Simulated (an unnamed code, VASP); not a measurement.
# Sn8Te7Se (SnTe0.9Se0.1, rock salt): VASP beside the unnamed code, part 2 of 2

Aim: how closely do two programs agree when they are given the same cell, functional and k mesh? The cell is invented: As first built, before any earlier steps moved the atoms or strained the cell (in the runner's words): 1x2x2 conventional cells of the SnTe type (32 atoms: 2 Se, 16 Sn, 14 Te); Te/Se share their sites, the best of 600 random draws by like-pair counts in two shells; start lattice by linear mixing of the end members' cells; atoms moved at random by 0.02 A. It may not be a known or stable phase. Of the first pair: The structure shown is the start of the unnamed-code relaxation below; VASP solves that cell, so the two are compared at the walk's first step.

VASP 6.6.1 and the unnamed code.

So far: The structure; the unnamed code: relaxation, LDA.

### Step 3. VASP: single point, LDA, start cell, pair 1

Level of this step: LDA; plane waves and PAW (Se, Sn_d, Te); invented cell (VASP).

The same cell, functional (in two slightly different forms), mesh and smearing now go to VASP, with its own data sets.

Lines of VASP's logs that name or quote its potential files are left out.

The input, INCAR:

```
SYSTEM = Sn8Te7Se
PREC = Accurate
ENCUT = 400
EDIFF = 1E-06
NELM = 120
ISMEAR = 1
SIGMA = 0.15
LREAL = Auto
ALGO = Normal
GGA = PW92
NBANDS = 188
LORBIT = 11
LWAVE = .FALSE.
LCHARG = .FALSE.
ISIF = 2
ISYM = 0
LASPH = .TRUE.
GGA_COMPAT = .FALSE.
EFERMI = MIDGAP
KPAR = 4
```

The input, POSCAR:

```
Sn8Te7Se
1.0
    6.2735300000      0.0000000000      0.0000000000
    0.0000000000     12.5470600000      0.0000000000
    0.0000000000      0.0000000000     12.5470600000
Se Sn Te
2 16 14
Direct
    0.4915095648      0.0009563993      0.4995991093
    0.9952132213      0.7511082277      0.4999179091
    0.0094045936      0.9964565404      0.9987200189
    0.0001593999      0.2493890999      0.2510388888
    0.5028428971      0.0007730895      0.2501063994
    0.4977899205      0.2502897093      0.0014266290
    0.0003825597      0.9966637603      0.5026914672
    0.9984330991      0.2514134785      0.7492113690
    0.5034645566      0.9994771684      0.7523834269
    0.5041818561      0.2489826302      0.4953511022
    0.0011157992      0.4984275201      0.0015700889
    0.0012273792      0.7494106189      0.2484964605
    0.4972957808      0.5023487574      0.2515409984
    0.4993360995      0.7505184481      0.0014664790
    0.9994373184      0.4971284110      0.5026595872
    0.9989909987      0.7490280592      0.7500482185
    0.4969769811      0.4982760902      0.7503670182
    0.4977580405      0.7507017580      0.5006591186
    0.5063337547      0.9995887483      0.0001593999
    0.4983159401      0.2519235582      0.2507997890
    0.0012751991      0.0030365679      0.2504889592
    0.0009245194      0.2479385609      0.9972375999
    0.4984275201      0.2501860994      0.7482868497
    0.9970144400      0.0012433192      0.7491316691
    0.9981939992      0.2494927098      0.4982920302
    0.5028269571      0.5023168774      0.0016896388
    0.5049788556      0.7468921006      0.2514772385
    0.9996445382      0.5022371775      0.2490065402
    0.0026938582      0.7528935065      0.0010360993
    0.5005475386      0.4998063291      0.5009221284
    0.4995592593      0.7482310597      0.7510763478
    0.0054992962      0.5007308485      0.7518175573
```

The input, KPOINTS:

```
Points of the shifted mesh
16
Reciprocal
 0.1250000000  0.2500000000  0.2500000000 1
 0.1250000000  0.2500000000  0.7500000000 1
 0.1250000000  0.7500000000  0.2500000000 1
 0.1250000000  0.7500000000  0.7500000000 1
 0.3750000000  0.2500000000  0.2500000000 1
 0.3750000000  0.2500000000  0.7500000000 1
 0.3750000000  0.7500000000  0.2500000000 1
 0.3750000000  0.7500000000  0.7500000000 1
 0.6250000000  0.2500000000  0.2500000000 1
 0.6250000000  0.2500000000  0.7500000000 1
 0.6250000000  0.7500000000  0.2500000000 1
 0.6250000000  0.7500000000  0.7500000000 1
 0.8750000000  0.2500000000  0.2500000000 1
 0.8750000000  0.2500000000  0.7500000000 1
 0.8750000000  0.7500000000  0.2500000000 1
 0.8750000000  0.7500000000  0.7500000000 1
```

PAW data sets: Se, Sn_d and Te (LDA family, release 64).

Started as:

```bash
$ mpirun -np 4 vasp_std
```

Numbers of over 12 decimals in the logs are rounded to 6 here.

What it wrote:

```text
[banner, memory and clock lines left out]
running    4 mpi-ranks, on    1 nodes
[...]
|                                                                             |
|               ----> ADVICE to this user running VASP <----                  |
|                                                                             |
|     You enforced a specific xc type in the INCAR file but a different       |
|     [... a line on the potential file left out ...]
|     I HOPE YOU KNOW WHAT YOU ARE DOING!                                     |
|                                                                             |

 LDA part: xc-table for (Slater(with rela. corr.)+PW92), standard interpolation
 POSCAR, INCAR and KPOINTS ok, starting setup
[...]
entering main loop
       N       E                     dE             d eps       ncg     rms          rms(c)
DAV:   1     0.363803980586E+04    0.36380E+04   -0.11517E+05  6016   0.175E+03
DAV:   2     0.582798114623E+03   -0.30552E+04   -0.29968E+04  6016   0.510E+02
DAV:   3    -0.685580962510E+02   -0.65136E+03   -0.61706E+03  6728   0.208E+02
DAV:   4    -0.139502092661E+03   -0.70944E+02   -0.67920E+02  7032   0.645E+01
[...]
DAV:  14    -0.141879921822E+03    0.77762E-05   -0.32389E-05  7664   0.198E-02    0.163E-02
DAV:  15    -0.141879922202E+03   -0.38002E-06   -0.11272E-05  6392   0.161E-02    0.114E-02
DAV:  16    -0.141879922033E+03    0.16883E-06   -0.57105E-07  3744   0.286E-03
   1 F= -.14187992E+03 E0= -.14188557E+03  d E =0.169418E-01
```

Hardware: 4 MPI ranks of Intel Xeon 6975P-C (Granite Rapids), shared host.

From OUTCAR (step 3):

```text
  Total       -8.5292579     -8.8610973     -8.7442766     -0.0499267     -0.0171337     -0.0201122
  in kB      -13.8364889    -14.3748115    -14.1853006     -0.0809931     -0.0277950     -0.0326267
  external PRESSURE =     -14.1322003 kB  Pullay stress =       0.0000000 kB

 POSITION                                       TOTAL-FORCE (eV/Angst)
 -----------------------------------------------------------------------------------
      3.08350      0.01200      6.26850        -0.012257     -0.000918     -0.017489
      6.24350      9.42420      6.27250         0.004868      0.039733      0.048970
      0.05900     12.50260     12.53100        -0.030919      0.126871      0.074445
      0.00100      3.12910      3.14980        -0.009618      0.017911     -0.090452
      3.15460      0.00970      3.13810        -0.012350     -0.023576      0.378354
      3.12290      3.14040      0.01790         0.031224      0.023786     -0.096985
      0.00240     12.50520      6.30730         0.080241     -0.359831     -0.099388
      6.26370      3.15450      9.40040         0.005310     -0.061316      0.041883
      3.15850     12.54050      9.44020        -0.048293     -0.000427     -0.363550
      3.16300      3.12400      6.21520        -0.059399     -0.354520      0.173735
      0.00700      6.25380      0.01970         0.000744     -0.061769      0.009717
      0.00770      9.40290      3.11790         0.011658      0.030158      0.391742
      3.11980      6.30300      3.15610         0.011346     -0.075340     -0.031519
      3.13260      9.41680      0.01840         0.023430     -0.054865     -0.026077
[...]
-----------------------------------------------------------------------------------
    total drift:                                0.001864      0.045089     -0.014546

  FREE ENERGIE OF THE ION-ELECTRON SYSTEM (eV)
  ---------------------------------------------------
  free  energy   TOTEN  =      -141.8799220329 eV

  energy  without entropy=     -141.8968638474  energy(sigma->0) =     -141.88556930

[... 3 further parts left out ...]
[key lines of the parts left out:]
E-fermi :   6.8959
```

The run ends at a pressure of -1.41 GPa, with forces up to 0.40 eV/Å.

### Step 4. Side by side

Known differences besides the potentials themselves: the data sets hold 480 valence electrons in the unnamed code (on its default PAW (the set named soft_2) files) and 320 in VASP; the cutoff is 420 eV in the unnamed code and 400 eV in VASP (PREC = Accurate, projectors in real space); VASP's log shows a relativistic correction to its local exchange, the unnamed code's none. Total energies have different zeros and are not compared.

Forces on 10 of the 32 atoms, those with the largest forces and the largest differences (eV/Å; atoms numbered as in POSCAR):

```tsv
atom	unnamed code x, y, z	VASP x, y, z
Sn5	-0.011, -0.018, 0.372	-0.012, -0.024, 0.378
Sn7	0.083, -0.358, -0.098	0.080, -0.360, -0.099
Sn9	-0.046, 0.003, -0.355	-0.048, 0.000, -0.364
Sn10	-0.058, -0.346, 0.170	-0.059, -0.355, 0.174
Sn12	0.011, 0.027, 0.382	0.012, 0.030, 0.392
Sn15	0.005, 0.315, -0.052	0.005, 0.321, -0.053
Sn16	-0.004, 0.026, -0.346	-0.003, 0.027, -0.351
Te20	0.021, -0.068, -0.116	0.017, -0.053, -0.117
Te25	0.035, 0.043, 0.026	0.033, 0.034, 0.016
Te30	-0.011, 0.018, -0.004	-0.005, 0.015, 0.011
```

The forces differ by 4.9 meV/Å r.m.s., which is 4.2 % of the r.m.s. force of 0.117 eV/Å (both taken over all components).

### Step 5. The unnamed code: relaxation, LDA

This run makes the geometry at which the two programs are then compared. The cell compared in this pair holds 961.04 Å³, against 987.63 Å³ for the pair before.

The structure compared here is the end of the unnamed-code relaxation.

This is the run of step 2 again, met here at its other cell.

### Step 6. VASP: single point, LDA, relaxed cell, pair 2

The same cell, functional (in two slightly different forms), mesh and smearing now go to VASP, with its own data sets.

Changes to INCAR since step 3:

```diff
@@ -2,3 +2,3 @@
 PREC = Accurate
-ENCUT = 400
+ENCUT = 500
 EDIFF = 1E-06
```

The input, POSCAR:

```
Sn8Te7Se
1.0
    6.2311350000     -0.0047920000      0.0172630000
   -0.0095830000     12.4133210000     -0.0053980000
    0.0345270000     -0.0053980000     12.4248620000
Se Sn Te
2 16 14
Direct
    0.4840100000      0.0007900000      0.4963100000
    0.9852200000      0.7506800000      0.4964200000
    0.0060400000      0.9993200000      0.0017600000
    0.0030400000      0.2500700000      0.2523000000
    0.5022000000      0.9999000000      0.2632600000
    0.5040100000      0.2488500000      0.0014100000
    0.0304500000      0.9929200000      0.5014100000
    0.0044000000      0.2499900000      0.7518600000
    0.5060300000      0.9995800000      0.7495100000
    0.5054100000      0.2400200000      0.5013700000
    0.0043100000      0.5002900000      0.0015600000
    0.0026000000      0.7494700000      0.2634300000
    0.5033900000      0.4992900000      0.2523300000
    0.5063000000      0.7497700000      0.0018900000
    0.0067700000      0.5068800000      0.5015400000
    0.0063300000      0.7494100000      0.7495000000
    0.5046600000      0.4990400000      0.7518900000
    0.5314900000      0.7544200000      0.5015400000
    0.4943200000      0.0004100000      0.9971800000
    0.4927200000      0.2505100000      0.2477000000
    0.9917900000      0.0004700000      0.2482700000
    0.9936800000      0.2506300000      0.9978300000
    0.4940900000      0.2503200000      0.7476000000
    0.9958800000      0.0004400000      0.7477400000
    0.9936700000      0.2501700000      0.4979800000
    0.4938800000      0.5003600000      0.9978900000
    0.4921100000      0.7507200000      0.2484200000
    0.9930300000      0.5007000000      0.2478200000
    0.9945200000      0.7505200000      0.9972200000
    0.4947800000      0.5011100000      0.4980500000
    0.4961900000      0.7503400000      0.7479100000
    0.9944000000      0.5004800000      0.7477900000
```

KPOINTS is that of step 3.

Started as:

```bash
$ mpirun -np 4 vasp_std
```

What it wrote:

```text
[banner, memory and clock lines left out]
running    4 mpi-ranks, on    1 nodes
[...]
[... a notice as in an earlier step ...]

 LDA part: xc-table for (Slater(with rela. corr.)+PW92), standard interpolation
 POSCAR, INCAR and KPOINTS ok, starting setup
[...]
entering main loop
       N       E                     dE             d eps       ncg     rms          rms(c)
DAV:   1     0.409311246190E+04    0.40931E+04   -0.12857E+05  6024   0.203E+03
DAV:   2     0.717307304317E+03   -0.33758E+04   -0.33144E+04  6016   0.600E+02
DAV:   3    -0.489984338719E+02   -0.76631E+03   -0.72593E+03  6696   0.231E+02
DAV:   4    -0.138261643517E+03   -0.89263E+02   -0.84976E+02  7040   0.723E+01
[...]
DAV:  14    -0.142248154317E+03    0.11138E-05   -0.83843E-05  6512   0.231E-02    0.211E-02
DAV:  15    -0.142248154469E+03   -0.15109E-06   -0.14424E-05  6624   0.107E-02    0.176E-02
DAV:  16    -0.142248154459E+03    0.94224E-08   -0.78319E-07  3816   0.293E-03
   1 F= -.14224815E+03 E0= -.14225276E+03  d E =0.138273E-01
```

From OUTCAR (step 6):

```text
  Total        0.4233217      0.3065314      0.3917459     -0.0395292     -0.0357215      0.0705220
  in kB        0.7057292      0.5110254      0.6530885     -0.0659000     -0.0595521      0.1175689
  external PRESSURE =       0.6232810 kB  Pullay stress =       0.0000000 kB

 POSITION                                       TOTAL-FORCE (eV/Angst)
 -----------------------------------------------------------------------------------
      3.03306      0.00481      6.17493         0.009379     -0.003480      0.008741
      6.14898      9.31103      6.18091         0.007597      0.000825      0.006866
      0.02812     12.40484      0.01658        -0.000445      0.003093     -0.000737
      0.02526      3.10282      3.13350        -0.001115      0.000634     -0.000014
      3.12878     12.40825      3.27424         0.001880      0.001334     -0.002122
      3.13822      3.08663      0.02488        -0.001946      0.004245     -0.003344
      0.19754     12.32258      6.22512        -0.008999     -0.002129      0.001194
      0.05098      3.09913      9.34048        -0.001004     -0.000207      0.000196
      3.16944     12.40164      9.31590        -0.001275      0.000248     -0.005727
      3.16429      2.97432      6.23688        -0.000699      0.001293      0.001861
      0.02212      6.21023      0.01676        -0.000051     -0.002735     -0.000868
      0.01811      9.30198      3.26908         0.000106      0.000998     -0.003858
      3.14062      6.19407      3.14116        -0.001193      0.003982      0.000941
      3.14770      9.30470      0.02818        -0.003437      0.000627     -0.001251
[...]
-----------------------------------------------------------------------------------
    total drift:                               -0.007403     -0.008141     -0.030733

  FREE ENERGIE OF THE ION-ELECTRON SYSTEM (eV)
  ---------------------------------------------------
  free  energy   TOTEN  =      -142.2481544592 eV

  energy  without entropy=     -142.2619817682  energy(sigma->0) =     -142.25276356

[... 1 part as in an earlier step ...]

[... 2 further parts left out ...]
[key lines of the parts left out:]
E-fermi :   6.7865
```

The run ends at a pressure of 0.06 GPa, with forces up to 0.013 eV/Å.

### Step 7. Comparison

What differs besides the data sets and the points named for the pairs above, as far as they apply: the data sets hold 480 valence electrons in the unnamed code (on its default PAW (the set named soft_2) files) and 320 in VASP; the cutoff is 420 eV in the unnamed code and 500 eV in VASP (PREC = Accurate, projectors in real space); the unnamed code's pressure holds a Pulay correction, VASP's none. Total energies have different zeros and are not compared.

The two programs side by side:

```tsv
quantity	unnamed code	VASP	difference
pressure (GPa)	0.00	0.06	-0.07
gap on the k mesh (eV)	0.658	0.645	+0.013
```

The largest component of a force difference here is 11 meV/Å. A gap on the mesh is an upper bound, since the band edges may lie between its points.

### Step 8. Results

```json
{
 "r.m.s. force difference (single point, LDA, start cell, pair 1)": "4.9 meV/Å",
 "difference in gap on the k mesh (single point, LDA, relaxed cell, pair 2)": "0.013 eV"
}
```

**Reading.** The r.m.s. force difference is 4.9 meV/Å (single point, LDA, start cell, pair 1), within the 12 meV/Å picked in this series as the mark of a large difference. The data sets hold unlike numbers of valence electrons (480 in the unnamed code and 320 in VASP), so part of the differences may come from the potentials. How closely two codes agree says nothing of how well the functional describes the real material.

[Lines on the potential files, build, host, timing and source positions are cut from VASP's logs without a mark.]

[Logs are printed without paths, hosts, clocks, repeated set-up lines and the standing remarks that a program may print on its own settings, such as how far it seeks lower states.]

[Hosts, paths, dates, database ids (printed as entryN), source tags and the programs' standing remarks are cut or masked in the printed files.]

[VASP runs that did not converge can be left out without a line of their own.]
